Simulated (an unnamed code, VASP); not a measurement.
# Cross-check of Zn3SbN3 between VASP and the unnamed code

One calculation is typed for both programs; each brings its own data sets. How far apart do they land? The cell is taken from a series of runs on this material, whose earlier steps may have relaxed, scaled, displaced or heated it; both programs get it as it stands. Other levels of theory on this material are compared in a session of their own.

Program: the unnamed code. Level of theory: plane waves, with VASP 6.6.1 beside it; r2SCAN. Results are calculated unless marked as measured.

## 1. Set-up

Symmetry: Cm, No. 8, monoclinic system. Conventional cell: a = 6.788 Å, b = 6.566 Å, c = 5.577 Å, α = 90.00°, β = 125.21°, γ = 90.00°. Nearest to Zn lie 3 N at 1.95 to 1.96 Å. Zn has 3 N at 1.97 to 2.00 Å nearest. Nearest to Sb lie 3 N at 2.04 to 2.06 Å. Nearest to N lie 3 Zn at 1.96 to 2.00 Å and 1 Sb at 2.06 Å. Nearest to N lie 3 Zn at 1.95 to 1.97 Å and 1 Sb at 2.04 Å. Farther neighbours and most contacts between anions are not listed.

## 2. VASP: single point, r2SCAN

With cell and atoms fixed, the geometry can't cause a difference; cores, projectors, grids and the points listed under the comparison can.

Lines of VASP's logs that name or quote its potential files are left out.

File INCAR:

```
SYSTEM = Zn3SbN3
PREC = Accurate
ENCUT = 660
EDIFF = 1E-06
NELM = 120
ISMEAR = 0
SIGMA = 0.01
LREAL = .FALSE.
ALGO = Normal
METAGGA = R2SCAN
LASPH = .TRUE.
NBANDS = 35
LORBIT = 11
LWAVE = .FALSE.
LCHARG = .FALSE.
ISIF = 2
GGA_COMPAT = .FALSE.
EFERMI = MIDGAP
LMIXTAU = .TRUE.
KPAR = 2
```

File POSCAR:

```
Zn3SbN3
1.0
    3.3938895471     -3.2832481150      0.0000000000
    3.3938895471      3.2832481150      0.0000000000
   -3.2155964401      0.0000000000      4.5561292986
Zn Sb N
3 1 3
Direct
    0.6426581100      0.6426581100      0.1180844700
    0.7560140300      0.3148604100      0.5198258500
    0.3148604100      0.7560140300      0.5198258500
    0.0605088600      0.0605088600      0.0024146300
    0.4110352600      0.9420613400      0.2998833600
    0.9420613400      0.4110352600      0.2998833600
    0.6987220000      0.6987220000      0.8121904900
```

File KPOINTS:

```
Automatic mesh
0
Gamma
6 6 6
0 0 0
```

PAW data sets: Zn, Sb and N (PBE family, release 64).

On the command line:

```console
$ mpirun -np 2 vasp_std
```

Numbers of over 12 decimals in the logs are rounded to 6 here.

The program printed:

```text
[banner, memory and clock lines left out]
running    2 mpi-ranks, on    1 nodes
 distrk:  each k-point on    1 cores,    2 groups
 distr:  one band on    1 cores,    1 groups

 POSCAR found type information on POSCAR ZnSbN
 POSCAR found :  3 types and       7 ions
|                                                                             |
|               ----> ADVICE to this user running VASP <----                  |
|                                                                             |
|     You enforced a specific xc type in the INCAR file but a different       |
|     [... a line on the potential file left out ...]
|     I HOPE YOU KNOW WHAT YOU ARE DOING!                                     |
|                                                                             |

 LDA part: xc-table for (None), standard interpolation
 POSCAR, INCAR and KPOINTS ok, starting setup
 FFT: planning ... GRIDC
 FFT: planning ... GRID_SOFT
 FFT: planning ... GRID
 WAVECAR not read
 entering main loop
       N       E                     dE             d eps       ncg     rms          rms(c)
DAV:   1     0.465912875123E+03    0.46591E+03   -0.31069E+04  4760   0.244E+03
DAV:   2    -0.209409379357E+02   -0.48685E+03   -0.47079E+03  4979   0.517E+02
DAV:   3    -0.934056906713E+02   -0.72465E+02   -0.71083E+02  5278   0.185E+02
DAV:   4    -0.972190391003E+02   -0.38133E+01   -0.37905E+01  5556   0.431E+01
DAV:   5    -0.972749769832E+02   -0.55938E-01   -0.55867E-01  5605   0.541E+00    0.188E+01
DAV:   6    -0.803439468094E+02    0.16931E+02   -0.23381E+01  8353   0.911E+01    0.120E+01
DAV:   7    -0.791153917482E+02    0.12286E+01   -0.98277E+00  5108   0.258E+01    0.586E+00
DAV:   8    -0.817472978021E+02   -0.26319E+01   -0.12033E+00  5251   0.114E+01    0.301E+00
DAV:   9    -0.788570602823E+02    0.28902E+01   -0.18992E+00  4952   0.113E+01    0.184E+00
DAV:  10    -0.799461112472E+02   -0.10891E+01   -0.97664E-01  4886   0.732E+00    0.716E-01
DAV:  11    -0.799507923696E+02   -0.46811E-02   -0.33392E-02  5549   0.161E+00    0.576E-01
DAV:  12    -0.799561618982E+02   -0.53695E-02   -0.31725E-03  5675   0.719E-01    0.469E-01
DAV:  13    -0.799546995188E+02    0.14624E-02   -0.71874E-03  5637   0.649E-01    0.217E-01
DAV:  14    -0.799569924738E+02   -0.22930E-02   -0.19059E-03  5006   0.434E-01    0.186E-01
DAV:  15    -0.799572590348E+02   -0.26656E-03   -0.48301E-04  5366   0.220E-01    0.140E-01
DAV:  16    -0.799572474981E+02    0.11537E-04   -0.16591E-04  6274   0.141E-01    0.533E-02
DAV:  17    -0.799572602372E+02   -0.12739E-04   -0.60365E-05  5646   0.693E-02    0.278E-02
DAV:  18    -0.799573246632E+02   -0.64426E-04   -0.30211E-05  4994   0.533E-02    0.144E-02
DAV:  19    -0.799573389583E+02   -0.14295E-04   -0.86498E-06  4997   0.276E-02    0.623E-03
DAV:  20    -0.799573386885E+02    0.26988E-06   -0.14166E-06  3452   0.101E-02
   1 F= -.79957339E+02 E0= -.79957339E+02  d E =0.000000E+00
```

From OUTCAR (step 2):

```text
ion  position               nearest neighbor table
   1  0.643  0.643  0.118-   7 1.95   6 1.96   5 1.96   2 2.93   3 2.93   4 3.25   4 3.33   4 3.33

  LATTYP: Found a base centered monoclinic cell.
 ALAT       =     6.7877790942
 B/A-ratio  =     0.9673998135
 C/A-ratio  =     0.8215635177
 COS(beta)  =    -0.5766239722

 Subroutine GETGRP returns: Found  2 space group operations
 (whereof  2 operations were pure point group operations)

The static configuration has the point symmetry C_1h.

 Found     68 irreducible k-points:

   k-points           NKPTS =     68   k-points in BZ     NKDIM =     68   number of bands    NBANDS=     35

   dimension x,y,z NGX =    40 NGY =   40 NGZ =   48
   dimension x,y,z NGXF=    80 NGYF=   80 NGZF=   96

   ENCUT  =  660.0 eV  48.51 Ry    6.96 a.u.   9.89  9.89 11.68*2*pi/ulx,y,z

   NELECT =      56.0000    total number of electrons

 k-points in reciprocal lattice and weights: Automatic mesh
   0.00000000  0.00000000  0.00000000       0.005
   0.16666667 -0.00000000  0.00000000       0.019
   0.33333333  0.00000000 -0.00000000       0.019
   0.50000000  0.00000000 -0.00000000       0.009
   0.16666667  0.16666667  0.00000000       0.009
   0.33333333  0.16666667 -0.00000000       0.019
   0.50000000  0.16666667 -0.00000000       0.019
  -0.33333333  0.16666667  0.00000000       0.019
  -0.16666667  0.16666667  0.00000000       0.009
[...]
-0.33333333  0.33333333  0.50000000       0.009
   0.50000000  0.50000000  0.50000000       0.005

 average (electrostatic) potential at core
       1 -40.2186       2 -40.2503       3 -40.2503       4 -94.1805       5 -67.2096
       6 -67.2096       7 -67.1117

 E-fermi :   4.0881

 k-point     1 :       0.0000    0.0000    0.0000
  band No.  band energies     occupation
    ...
     24      -0.0689      2.00000
     25       0.5984      2.00000
     26       2.0025      2.00000
     27       2.3240      2.00000
     28       2.6885      2.00000
     29       5.9005      0.00000
     30       6.8458      0.00000
     31       7.6282      0.00000
     32       8.0991      0.00000
     33       9.0014      0.00000
    ...

 k-point     2 :       0.1667   -0.0000    0.0000
  band No.  band energies     occupation
    ...
     24       0.2248      2.00000
     25       0.8856      2.00000
     26       1.8712      2.00000
     27       2.2165      2.00000
     28       2.9168      2.00000
     29       5.9678      0.00000
     30       6.8847      0.00000
     31       7.3614      0.00000
     32       7.8049      0.00000
     33       9.9166      0.00000
    ...

 k-point     3 :       0.3333    0.0000   -0.0000
  band No.  band energies     occupation
    ...
     24       0.5267      2.00000
     25       1.0798      2.00000
     26       1.6734      2.00000
     27       2.2072      2.00000
     28       3.0904      2.00000
     29       5.8582      0.00000
     30       6.7772      0.00000
     31       7.2604      0.00000
     32       8.6426      0.00000
     33       9.8888      0.00000
    ...

  Total        0.0206709      0.0053800      0.0105873      0.0000000      0.0000000      0.0031679
  in kB        0.3261696      0.0848924      0.1670584      0.0000000      0.0000000      0.0499875
  external PRESSURE =       0.1927068 kB  Pullay stress =       0.0000000 kB

  energy-cutoff  :      660.00
  volume of cell :      101.54
      direct lattice vectors                 reciprocal lattice vectors
     3.393889547 -3.283248115  0.000000000     0.147323592 -0.152288217  0.103977124
     3.393889547  3.283248115  0.000000000     0.147323592  0.152288217  0.103977124
    -3.215596440  0.000000000  4.556129299     0.000000000  0.000000000  0.219484552

 POSITION                                       TOTAL-FORCE (eV/Angst)
 -----------------------------------------------------------------------------------
      3.98251      0.00000      0.53801        -0.004810      0.000000     -0.021466
      1.96288     -1.44842      2.36839        -0.001743     -0.008614      0.005565
      1.96288      1.44842      2.36839        -0.001743      0.008614      0.005565
      0.40296      0.00000      0.01100         0.006617      0.000000      0.004757
      3.62796      1.74349      1.36631         0.003725     -0.009211      0.005422
      3.62796     -1.74349      1.36631         0.003725      0.009211      0.005422
      2.13109      0.00000      3.70044        -0.005769      0.000000     -0.005265
 -----------------------------------------------------------------------------------
    total drift:                                0.002693      0.000000      0.007575

  FREE ENERGIE OF THE ION-ELECTRON SYSTEM (eV)
  ---------------------------------------------------
  free  energy   TOTEN  =       -79.9573386885 eV

  energy  without entropy=      -79.9573386885  energy(sigma->0) =      -79.95733869

 total charge
# of ion       s       p       d       tot
------------------------------------------
    1        0.551   0.540   9.847  10.938
    2        0.535   0.518   9.845  10.898
    3        0.535   0.518   9.845  10.898
    4        1.102   1.153   0.128   2.383
    5        1.243   2.460   0.000   3.703
    6        1.243   2.460   0.000   3.703
    7        1.243   2.477   0.000   3.721
--------------------------------------------------
tot          6.451  10.126  29.665  46.242

[... 3 further parts left out ...]
```

The run ends at a pressure of 0.02 GPa, with forces up to 0.022 eV/Å.

## 3. The unnamed code: single point, r2SCAN

The unnamed code runs on its PAW soft_1 files.

The same cell, functional and mesh now go to the unnamed code, which takes its cutoff from its data sets.

File input.yaml:

```yaml
crystal:
  lattice:
    - [3.3938895471, -3.283248115, 0.0]
    - [3.3938895471, 3.283248115, 0.0]
    - [-3.2155964401, 0.0, 4.5561292986]
  atoms:
    - { symbol: Zn, position: [0.64265811, 0.64265811, 0.11808447] }
    - { symbol: Zn, position: [0.75601403, 0.31486041, 0.51982585] }
    - { symbol: Zn, position: [0.31486041, 0.75601403, 0.51982585] }
    - { symbol: Sb, position: [0.06050886, 0.06050886, 0.00241463] }
    - { symbol: "N", position: [0.41103526, 0.94206134, 0.29988336] }
    - { symbol: "N", position: [0.94206134, 0.41103526, 0.29988336] }
    - { symbol: "N", position: [0.698722, 0.698722, 0.81219049] }
kpoints:
  mp_grid: { grid: [6, 6, 6] }
  band_path:
    path:
      - [0.0, 0.0, 0.0]
      - [0.0, 0.0, -0.5]
      - [-0.35449978, 0.35449978, -0.5]
      - [0.35449978, 0.64550022, -0.5]
      - [0.5, 0.5, -0.5]
      - [-0.5, 0.5, 0.0]
      - [0.0, 0.5, -0.5]
      - [0.0, 0.5, 0.0]
      - [-0.25, 0.25, 0.0]
      - [0.0, 0.0, -0.3]
    npoints: 1
hamiltonian:
  xc: r2scan
  pseudopotentials: { kind: paw, paw: { folder: soft_1 } }
scf:
  occupations: { method: fixed }
  n_extra_bands: 6
output:
  eigenvalues: true
  forces: true
  stress: true
  write_density: true
  write_potential: true
  elf: true
  volumetric_format: npy
```

On the command line:

```console
$ dft run input.yaml --threads 2 --pin off --max-ram 92160MiB --backend cuda --events-out ev --progress --plain --runs-dir out --devices 1 --max-vram 13GiB
```

The program printed:

```text
scf.n_extra_bands = 6 over 33 filled bands (N_el = 66.0): the run solves 39 bands
GPUs: using 1 of 1 available (devices: 1).
Engine: dft, x86_64-unknown-linux-gnu
Pseudopotentials: kind: paw
Pseudopotential: Zn, paw, valence charge 12, recommended cutoff 500 eV (meta_gga), soft_1/Zn.paw
Pseudopotential: Sb, paw, valence charge 15, recommended cutoff 500 eV (meta_gga), soft_1/Sb.paw
Pseudopotential: N, paw, valence charge 5, recommended cutoff 500 eV (meta_gga), soft_1/N.paw
Functional definition: r2SCAN
  parameter k0 = 0.174
  parameter k1 = 0.065
  parameter a1 = 4.9479
  exchange = r2scan_x(k0 = k0, k1 = k1, a1 = a1)
  correlation = r2scan_c
device memory: the entry about to start is reckoned to put 3.0 GiB on a device that reports 49.9 GiB free (of which the cap on the GPU budget leaves the run 13.0 GiB)
GPU FFT provider: cuFFT
GPU libraries: cuBLAS 13.8.2, cuFFT 12.4.0, cuSOLVER 12.3.4
Crystal: 7 atoms, lattice volume = 101.538 Å³
Basis set: ecut = 500 eV, 2571 PW (Γ), exchange–correlation on 144×144×180 points (64 copies of the dense FFT grid, shifted against one another)
Bands: 39, of which v1, the nominal top of the filled ones, is band 33 counted from 1 (32 counted from 0)
Symmetry: 2 space group operations
Space group: Cm (ITA 8), of the structure as read, at distance tolerance 4.7e-5 Å
k-points: 68 of 216 (time reversal used)
Non-local potential: Zn, projectors of the file, l = 0: 2, l = 1: 2, l = 2: 3, l = 3: 1
Non-local potential: Sb, projectors of the file, l = 0: 2, l = 1: 2, l = 2: 2, l = 3: 1
Non-local potential: N, projectors of the file, l = 0: 2, l = 1: 2, l = 2: 1
PAW form: soft (Blöchl's): semilocal exchange-correlation on the pseudo side does not see the compensation charge
PAW frozen core: Zn, regenerated for the run's functional (the file was generated under x = pbe(κ = 0.804, μ = 0.219515), c = pbe(β = 0.066725))
PAW frozen core: Sb, regenerated for the run's functional (the file was generated under x = pbe(κ = 0.804, μ = 0.219515), c = pbe(β = 0.066725))
PAW frozen core: N, regenerated for the run's functional (the file was generated under x = pbe(κ = 0.804, μ = 0.219515), c = pbe(β = 0.066725))
PAW one-centre angular grid: Zn, 590 points (default); XC on 160 Gauss nodes
PAW one-centre angular grid: Sb, 590 points (default); XC on 160 Gauss nodes
PAW one-centre angular grid: N, 302 points (default); XC on 160 Gauss nodes
Initial density: superposition of atomic densities (chi_scale 0.1, normalization cell, long waves kept (reshape's long-wave potential 0.03 eV rms))
Initial wavefunctions: pseudopotential atomic-orbital guess
GPU buffer pool allocated for 58320 grid points (all kernels)
GPU transforms: local potential and band sums: pruned to the plane-wave sphere, on 36×36×45
Functional: x = r2scan, c = r2scan; τ floored in thin density (d = 2e-4 eV/Å³)
SCF iter   1: F=—  HF=-17632.159719 eV  |F-HF|=—  |Δ(HF+E_count)|=         —  Δρ=8.45e-2  dr2=7.85e0  dr2_τ=7.61e-1  ethr=3.10e-3  ⟨swp⟩=5.0  Hψ=11346  notcnv=0  defer=264
preconditioner: auto → Resta (q_TF=auto, 2.539 Å⁻¹)  ε∞=5.0  [insulator: Δε(μ)=2.262 eV  Ē_g=14.962 eV  n_scr=30 (ndim 8)  ℏωp=29.9 eV  f_vac=0.007  ε∞_Penn≈5.0]
SCF iter   2: F=—  HF=-17630.570961 eV  |F-HF|=—  |Δ(HF+E_count)|=    1.59e0  Δρ=3.02e-2  dr2=6.75e-1  dr2_τ=1.36e-1  ethr=3.10e-3  ⟨swp⟩=3.0  Hψ=5538  notcnv=0  defer=264
SCF iter   3: F=—  HF=-17630.653634 eV  |F-HF|=—  |Δ(HF+E_count)|=   8.27e-2  Δρ=1.76e-2  dr2=2.45e-1  dr2_τ=6.58e-3  ethr=1.02e-3  ⟨swp⟩=2.6  Hψ=4584  notcnv=0  defer=263
SCF iter   4: F=—  HF=-17630.666340 eV  |F-HF|=—  |Δ(HF+E_count)|=   1.27e-2  Δρ=9.07e-3  dr2=4.48e-2  dr2_τ=2.13e-3  ethr=3.70e-4  ⟨swp⟩=2.1  Hψ=4322  notcnv=0  defer=267
SCF iter   5: F=—  HF=-17630.660011 eV  |F-HF|=—  |Δ(HF+E_count)|=   6.33e-3  Δρ=2.74e-3  dr2=4.75e-3  dr2_τ=2.62e-4  ethr=6.78e-5  ⟨swp⟩=2.0  Hψ=4969  notcnv=0  defer=270
SCF iter   6: F=—  HF=-17630.661585 eV  |F-HF|=—  |Δ(HF+E_count)|=   1.57e-3  Δρ=5.64e-4  dr2=3.20e-4  dr2_τ=1.15e-5  ethr=7.19e-6  ⟨swp⟩=2.0  Hψ=4505  notcnv=0  defer=272
SCF iter   7: F=—  HF=-17630.661747 eV  |F-HF|=—  |Δ(HF+E_count)|=   1.62e-4  Δρ=2.48e-4  dr2=4.35e-5  dr2_τ=7.92e-7  ethr=4.85e-7  ⟨swp⟩=2.0  Hψ=4468  notcnv=0  defer=271
SCF iter   8: F=—  HF=-17630.661844 eV  |F-HF|=—  |Δ(HF+E_count)|=   9.73e-5  Δρ=2.64e-4  dr2=3.70e-5  dr2_τ=3.79e-7  ethr=6.59e-8  ⟨swp⟩=2.0  Hψ=4251  notcnv=0  defer=131
SCF iter   9: F=—  HF=-17630.661824 eV  |F-HF|=—  |Δ(HF+E_count)|=   2.04e-5  Δρ=3.24e-5  dr2=8.20e-7  dr2_τ=2.99e-8  ethr=5.61e-8  ⟨swp⟩=2.0  Hψ=4218  notcnv=0  defer=112
SCF iter  10: F=—  HF=-17630.661824 eV  |F-HF|=—  |Δ(HF+E_count)|=   7.35e-7  Δρ=1.27e-5  dr2=1.32e-7  dr2_τ=5.40e-9  ethr=1.24e-9  ⟨swp⟩=2.0  Hψ=4422  notcnv=0  defer=112
SCF iter  11: F=-17630.661824 eV  HF=-17630.661824 eV  |F-HF|=3.87e-8  |Δ(HF+E_count)|=   4.20e-8  Δρ=6.71e-6  dr2=5.31e-8  dr2_τ=6.23e-9  ethr=1.52e-10  ⟨swp⟩=16.9  Hψ=23668  notcnv=0
SCF 1 converged in 11 iterations: F = -17630.661824 eV  dr2 = 5.31e-8
  greatest PAW one-centre occupation: 0.995 electrons in one spin orbital (limit 2), on the Sb atom at site 3 (counted from 0), in its partial waves of l = 2
device memory: the entry about to start is reckoned to put 1.5 GiB on a device that reports 55.1 GiB free (of which the cap on the GPU budget leaves the run 13.0 GiB)
NSCF: frozen V_eff on 10 k-points
SCF converged after 11 iterations
Free energy (F): -17630.661824 eV
Harris-Foulkes:  -17630.661824 eV  (|F-HF|=3.87e-8)
Internal energy: -17630.661824 eV  (E = F + TS)
E sigma→0 (E₀):  -17630.661824 eV
Fermi energy:    8.266726 eV
--- Per-component energies (eV) ---
  E_band       = -79.458681
  E_kinetic    = 983.640730
  E_local      = -8067.485802  (includes V_loc(G=0)·N_el)
  E_nonlocal   = 2975.897543
  E_hartree    = 3118.109818
  E_xc         = -474.202075
  E_vxc        = -495.087095  (∫ρ·V_xc dr)
  E_paw        = -10704.463062  (= ΣΔE_a)
  E_vpaw       = -1740.215237  (= ΣTr[D̂ρ^β])
  E_aug_tail   = 0.000271  (compensation charges beyond the density's cutoff)
  E_vtau       = 27.571036  (kinetic-family band-sum trace: ∫τ·v_τ [+ j·A + Jᵃ·Aᵃ] dr)
  E_ewald      = -5462.028759
  E_core_change = -0.130488  (= ΣΔE_core)
  E_smearing   = -0.000000  (= −TS)
  E_closure    = -0.000000  (closes the sum)
  Σ components = -17630.661824   (vs F -17630.661824, Δ=0.00e0)
--- Forces (eV/Å), atoms counted from 1 ---
  atom   1  Zn     0.01747633     0.00000000     0.00941028
  atom   2  Zn     0.00264113     0.02202294    -0.01511905
  atom   3  Zn     0.00264113    -0.02202294    -0.01511905
  atom   4  Sb    -0.08766692     0.00000000     0.07050842
  atom   5  N      0.01854299    -0.01013772    -0.02349801
  atom   6  N      0.01854299     0.01013772    -0.02349801
  atom   7  N      0.02787355     0.00000000    -0.00266206
  max |Σ_I F_I| component: 5.12e-5 eV/Å
--- Stress (GPa, compression-positive) ---
       -0.630018       0.000000       0.067400
        0.000000      -0.587211       0.000000
        0.067403       0.000000      -0.584275
  P = ⅓ Tr σ = -0.6005 GPa (-6.005 kbar)
--- Band table (eV; the first three rows and the last of 68) ---
  k-point 0: bands = [... 29 lower, 5.6623, 7.0715, 7.3948, 7.7566, 10.9627, 11.9025, 12.6997, 13.1681, ... 2 higher]
  k-point 1: bands = [... 29 lower, 5.9369, 7.1160, 7.3904, 7.9627, 10.3535, 12.3215, 12.3576, 13.1671, ... 2 higher]
  k-point 2: bands = [... 29 lower, 6.4232, 7.0286, 7.2929, 8.2091, 10.0296, 11.6399, 12.1631, 13.4721, ... 2 higher]
  k-point 67: bands = [... 29 lower, 7.0056, 7.1823, 7.7116, 8.1698, 11.8910, 12.7098, 13.3579, 13.5450, ... 2 higher]
```

Wall time 14 s (1 × NVIDIA H100 80GB HBM3 (shared by up to 6 runs) with 2 threads of AMD EPYC 7R13 (Zen 3), shared host); peak memory 1.2 GiB.

Reading the cycles: dr2 is the Hartree energy of the density residual (eV), the measure of convergence; HF is the Harris–Foulkes estimate of the energy, which meets the free energy F at convergence.

## 4. Differences

Known differences besides the potentials themselves: VASP keeps PBE cores, the unnamed code makes them for the functional; fixed occupations in the unnamed code, narrow Gaussian smearing in VASP; the data sets hold 66 valence electrons in the unnamed code (on its PAW soft_1 files) and 56 in VASP; the cutoff is 500 eV in the unnamed code and 660 eV in VASP. Total energies have different zeros and are not compared.

Both answers:

| quantity | unnamed code | VASP | difference |
| --- | --- | --- | --- |
| pressure (GPa) | -0.60 | 0.02 | -0.62 |
| gap on the k mesh (eV) | 1.763 | 1.774 | -0.011 |

The largest component of a force difference here is 94 meV/Å. A gap on the mesh is an upper bound, since the band edges may lie between its points.

## 5. Outcome

- r.m.s. force difference (single point, r2SCAN): 31 meV/Å
- difference in pressure (single point, r2SCAN): -0.62 GPa

The r.m.s. force difference is 31 meV/Å (single point, r2SCAN), beyond the 12 meV/Å picked in this series as the mark of a large difference. The data sets hold unlike numbers of valence electrons (66 in the unnamed code and 56 in VASP), so part of the differences may come from the potentials. What causes the difference of the single point, r2SCAN pair stays open here. 4 further pairs of this series are not shown here. Such differences can come from data sets, numerical settings and the points named under the comparisons, not from the functional's error against experiment.

[Lines on the potential files, build, host, timing and source positions are cut from VASP's logs without a mark.]

[Logs are printed without paths, hosts, clocks, repeated set-up lines and the standing remarks that a program may print on its own settings, such as how far it seeks lower states.]

[Hosts, paths, dates, database ids (printed as entryN), source tags and the programs' standing remarks are cut or masked in the printed files.]

[VASP runs that did not converge can be left out without a line of their own.]
